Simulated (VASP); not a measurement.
# Input and output of a VASP PBE single-point calculation on KMgH3 (strained measured structure)

INCAR

```
NELM = 120
SIGMA = 0.02
ISMEAR = -1
LWAVE = .FALSE.
PREC = Accurate
LCHARG = .FALSE.
LREAL = .FALSE.
ISIF = 2
EDIFF = 1E-7
IBRION = -1
ENCUT = 520
LASPH = .TRUE.
GGA = PE
NSW = 0
NBANDS = 15
```

KPOINTS

```
KPOINTS created by Atomic Simulation Environment
0
Gamma
6 6 6
0 0 0
```

KPOINTS_OPT

```
special points
5
Reciprocal
0.0000000000 0.0000000000 0.0000000000 1
0.0000000000 0.5000000000 0.0000000000 1
0.5000000000 0.5000000000 0.0000000000 1
0.5000000000 0.5000000000 0.5000000000 1
0.0000000000 0.0000000000 0.5000000000 1
```

POSCAR

```
K  Mg H
 1.0000000000000000
     4.2215337415000000    0.0000000000000000    0.0000000000000000
     0.0000000000000000    4.2215337415000000    0.0000000000000000
     0.0000000000000000    0.0000000000000000    4.2215337415000000
 K   Mg  H
   1   1   3
Cartesian
  0.0000000000000000  0.0000000000000000  0.0000000000000000
  2.1107668707500000  2.1107668707500000  2.1107668707500000
  0.0000000000000000  2.1107668707500000  2.1107668707500000
  2.1107668707500000  0.0000000000000000  2.1107668707500000
  2.1107668707500000  2.1107668707500000  0.0000000000000000
```

VASP ran with the recommended PBE PAW datasets (14 valence electrons in the cell).

Command

```
mpirun -np 1 vasp_std
```

From OUTCAR

```
k-points           NKPTS =     20   k-points in BZ     NKDIM =     20   number of bands    NBANDS=     15

   NELECT =      14.0000    total number of electrons

   dimension x,y,z NGX =    32 NGY =   32 NGZ =   32
   dimension x,y,z NGXF=    64 NGYF=   64 NGZF=   64

  energy-cutoff  :      520.00
  volume of cell :       75.23
      direct lattice vectors                 reciprocal lattice vectors
     4.221533742  0.000000000  0.000000000     0.236880731  0.000000000  0.000000000
     0.000000000  4.221533742  0.000000000     0.000000000  0.236880731  0.000000000
     0.000000000  0.000000000  4.221533742     0.000000000  0.000000000  0.236880731

 k-points in reciprocal lattice and weights: KPOINTS created by Atomic Simulation Env
   0.00000000  0.00000000  0.00000000       0.005
   0.16666667  0.00000000  0.00000000       0.028
   0.33333333  0.00000000  0.00000000       0.028
   0.50000000  0.00000000  0.00000000       0.014
   0.16666667  0.16666667  0.00000000       0.056
   0.33333333  0.16666667  0.00000000       0.111
   0.50000000  0.16666667  0.00000000       0.056
   0.33333333  0.33333333  0.00000000       0.056
   ...

 E-fermi :  -0.3598

 k-point     1 :       0.0000    0.0000    0.0000
  band No.  band energies     occupation
      1     -29.8722      2.00000
      2     -13.3340      2.00000
      3     -13.3340      2.00000
      4     -13.3340      2.00000
      5      -5.7046      2.00000
      6      -1.1029      2.00000
      7      -1.1029      2.00000
      8       4.6238      0.00000
      9       4.6238      0.00000
     10       4.6238      0.00000
     11       7.0991      0.00000
     12       7.0991      0.00000
     13       7.9626      0.00000
     14       8.0021      0.00000
     15       8.0021      0.00000

 k-point     2 :       0.1667    0.0000    0.0000
  band No.  band energies     occupation
      1     -29.8707      2.00000
      2     -13.3705      2.00000
      3     -13.3310      2.00000
      4     -13.3310      2.00000
      5      -5.4841      2.00000
      6      -1.5116      2.00000
      7      -1.0245      2.00000
      8       4.5884      0.00000
      9       4.5884      0.00000
     10       4.7213      0.00000
     11       6.5052      0.00000
     12       7.3247      0.00000
     13       7.9381      0.00000
     14       7.9381      0.00000
     15       8.1010      0.00000

 k-point     3 :       0.3333    0.0000    0.0000
  band No.  band energies     occupation
      1     -29.8676      2.00000
      2     -13.4418      2.00000
      3     -13.3249      2.00000
      4     -13.3249      2.00000
      5      -4.8835      2.00000
      6      -2.4656      2.00000
      7      -0.8535      2.00000
      8       4.5003      0.00000
      9       4.5003      0.00000
     10       5.3151      0.00000
     11       5.5825      0.00000
     12       7.6264      0.00000
     13       7.9961      0.00000
     14       7.9961      0.00000
     15       8.3242      0.00000

 k-point     4 :       0.5000    0.0000    0.0000
  band No.  band energies     occupation
      1     -29.8660      2.00000
      2     -13.4767      2.00000
      3     -13.3219      2.00000
      4     -13.3219      2.00000
      5      -4.3217      2.00000
      6      -3.1914      2.00000
      7      -0.7594      2.00000
      8       4.4489      0.00000
      9       4.4489      0.00000
     10       5.1886      0.00000
     11       6.0759      0.00000
     12       7.0310      0.00000
     13       8.1491      0.00000
     14       8.1491      0.00000
     15       8.4532      0.00000

 k-point     5 :       0.1667    0.1667    0.0000
  band No.  band energies     occupation
      1     -29.8691      2.00000
      2     -13.3705      2.00000
      3     -13.3618      2.00000
      4     -13.3280      2.00000
      5      -5.2742      2.00000
      6      -1.5820      2.00000
      7      -1.2537      2.00000
      8       3.9541      0.00000
      9       4.6218      0.00000
     10       5.8236      0.00000
     11       6.0305      0.00000
     12       7.1624      0.00000
     13       7.3258      0.00000
     14       7.9536      0.00000
     15       8.8285      0.00000

 k-point     6 :       0.3333    0.1667    0.0000
  band No.  band energies     occupation
      1     -29.8661      2.00000
      2     -13.4352      2.00000
      3     -13.3572      2.00000
      4     -13.3220      2.00000
      5      -4.7032      2.00000
      6      -2.3709      2.00000
      7      -1.2095      2.00000
      8       4.0650      0.00000
      9       4.6561      0.00000
     10       5.1042      0.00000
     11       6.2752      0.00000
     12       7.0476      0.00000
     13       7.3764      0.00000
     14       8.3116      0.00000
     15       8.7073      0.00000

 k-point     7 :       0.5000    0.1667    0.0000
  band No.  band energies     occupation
      1     -29.8645      2.00000
      2     -13.4687      2.00000
      3     -13.3530      2.00000
      4     -13.3190      2.00000
      5      -4.1759      2.00000
      6      -3.0469      2.00000
      7      -1.1365      2.00000
      8       4.4890      0.00000
      9       4.6122      0.00000
     10       4.6528      0.00000
     11       5.9283      0.00000
     12       7.0778      0.00000
     13       7.3716      0.00000
     14       8.8495      0.00000
     15       9.1857      0.00000

 k-point     8 :       0.3333    0.3333    0.0000
  band No.  band energies     occupation
      1     -29.8631      2.00000
      2     -13.4255      2.00000
      3     -13.4170      2.00000
      4     -13.3162      2.00000
      5      -4.2118      2.00000
      6      -2.2715      2.00000
      7      -1.9217      2.00000
      8       3.6913      0.00000
      9       4.5499      0.00000
     10       5.0358      0.00000
     11       6.4057      0.00000
     12       7.2828      0.00000
     13       7.3141      0.00000
     14       8.3765      0.00000
     15       8.5569      0.00000

 k-point     9 :       0.5000    0.3333    0.0000
  band No.  band energies     occupation
      1     -29.8616      2.00000
      2     -13.4527      2.00000
      3     -13.4144      2.00000
      4     -13.3133      2.00000
      5      -3.7629      2.00000
      6      -2.7256      2.00000
      7      -1.9527      2.00000
      8       3.3893      0.00000
      9       4.6128      0.00000
     10       5.2562      0.00000
     11       6.3133      0.00000
     12       6.8156      0.00000
     13       7.6632      0.00000
     14       7.7075      0.00000
     15       9.1200      0.00000

 k-point    10 :       0.5000    0.5000    0.0000
  band No.  band energies     occupation
      1     -29.8601      2.00000
      2     -13.4446      2.00000
      3     -13.4446      2.00000
      4     -13.3104      2.00000
      5      -3.3519      2.00000
      6      -2.5427      2.00000
      7      -2.5427      2.00000
      8       2.8709      0.00000
      9       4.6912      0.00000
     10       6.0511      0.00000
     11       6.0511      0.00000
     12       6.5219      0.00000
     13       7.7628      0.00000
     14       7.7628      0.00000
     15       8.9716      0.00000

 k-point    11 :       0.1667    0.1667    0.1667
  band No.  band energies     occupation
      1     -29.8676      2.00000
      2     -13.3700      2.00000
      3     -13.3579      2.00000
      4     -13.3579      2.00000
      5      -5.0740      2.00000
      6      -1.5360      2.00000
      7      -1.5360      2.00000
      8       3.2848      0.00000
      9       5.8045      0.00000
     10       5.8045      0.00000
     11       6.1254      0.00000
     12       6.1254      0.00000
     13       7.7788      0.00000
     14       8.1309      0.00000
     15       8.1309      0.00000

 k-point    12 :       0.3333    0.1667    0.1667
  band No.  band energies     occupation
      1     -29.8646      2.00000
      2     -13.4289      2.00000
      3     -13.3564      2.00000
      4     -13.3500      2.00000
      5      -4.5294      2.00000
      6      -2.3056      2.00000
      7      -1.4389      2.00000
      8       3.2768      0.00000
      9       5.2322      0.00000
     10       5.5241      0.00000
     11       5.7794      0.00000
     12       7.0700      0.00000
     13       7.1632      0.00000
     14       8.3809      0.00000
     15       8.6098      0.00000

 k-point    13 :       0.5000    0.1667    0.1667
  band No.  band energies     occupation
      1     -29.8631      2.00000
      2     -13.4611      2.00000
      3     -13.3523      2.00000
      4     -13.3461      2.00000
      5      -4.0298      2.00000
      6      -2.9328      2.00000
      7      -1.3875      2.00000
      8       3.6939      0.00000
      9       4.7434      0.00000
     10       4.9102      0.00000
     11       5.7391      0.00000
     12       6.8809      0.00000
     13       7.8355      0.00000
     14       8.8950      0.00000
     15       9.0787      0.00000

 ...

  Total       -1.8547433     -1.8547433     -1.8547433      0.0000000      0.0000000      0.0000000
  in kB      -39.4987721    -39.4987721    -39.4987721      0.0000000      0.0000000      0.0000000
  external PRESSURE =     -39.4987721 kB  Pullay stress =       0.0000000 kB

 POSITION                                       TOTAL-FORCE (eV/Angst)
 -----------------------------------------------------------------------------------
      0.00000      0.00000      0.00000         0.000000      0.000000      0.000000
      2.11077      2.11077      2.11077         0.000000      0.000000      0.000000
      0.00000      2.11077      2.11077         0.000000      0.000000      0.000000
      2.11077      0.00000      2.11077         0.000000      0.000000      0.000000
      2.11077      2.11077      0.00000         0.000000      0.000000      0.000000
 -----------------------------------------------------------------------------------
    total drift:                                0.000000     -0.000000      0.000000

  FREE ENERGIE OF THE ION-ELECTRON SYSTEM (eV)
  ---------------------------------------------------
  free  energy   TOTEN  =       -13.8660825285 eV

  energy  without entropy=      -13.8660825284  energy(sigma->0) =      -13.86608253
```

| Quantity | Value |
| --- | --- |
| gap between bands v and c | 1.98 eV |
| least direct gap | 3.80 eV |
| pressure | -3.9 GPa |

Band v is the last that the valence electrons fill when counted band by band, and c is the next.

The run took about 16 s on one core of a shared host (Intel Xeon Platinum 8488C) and held 0.18 GiB at most.
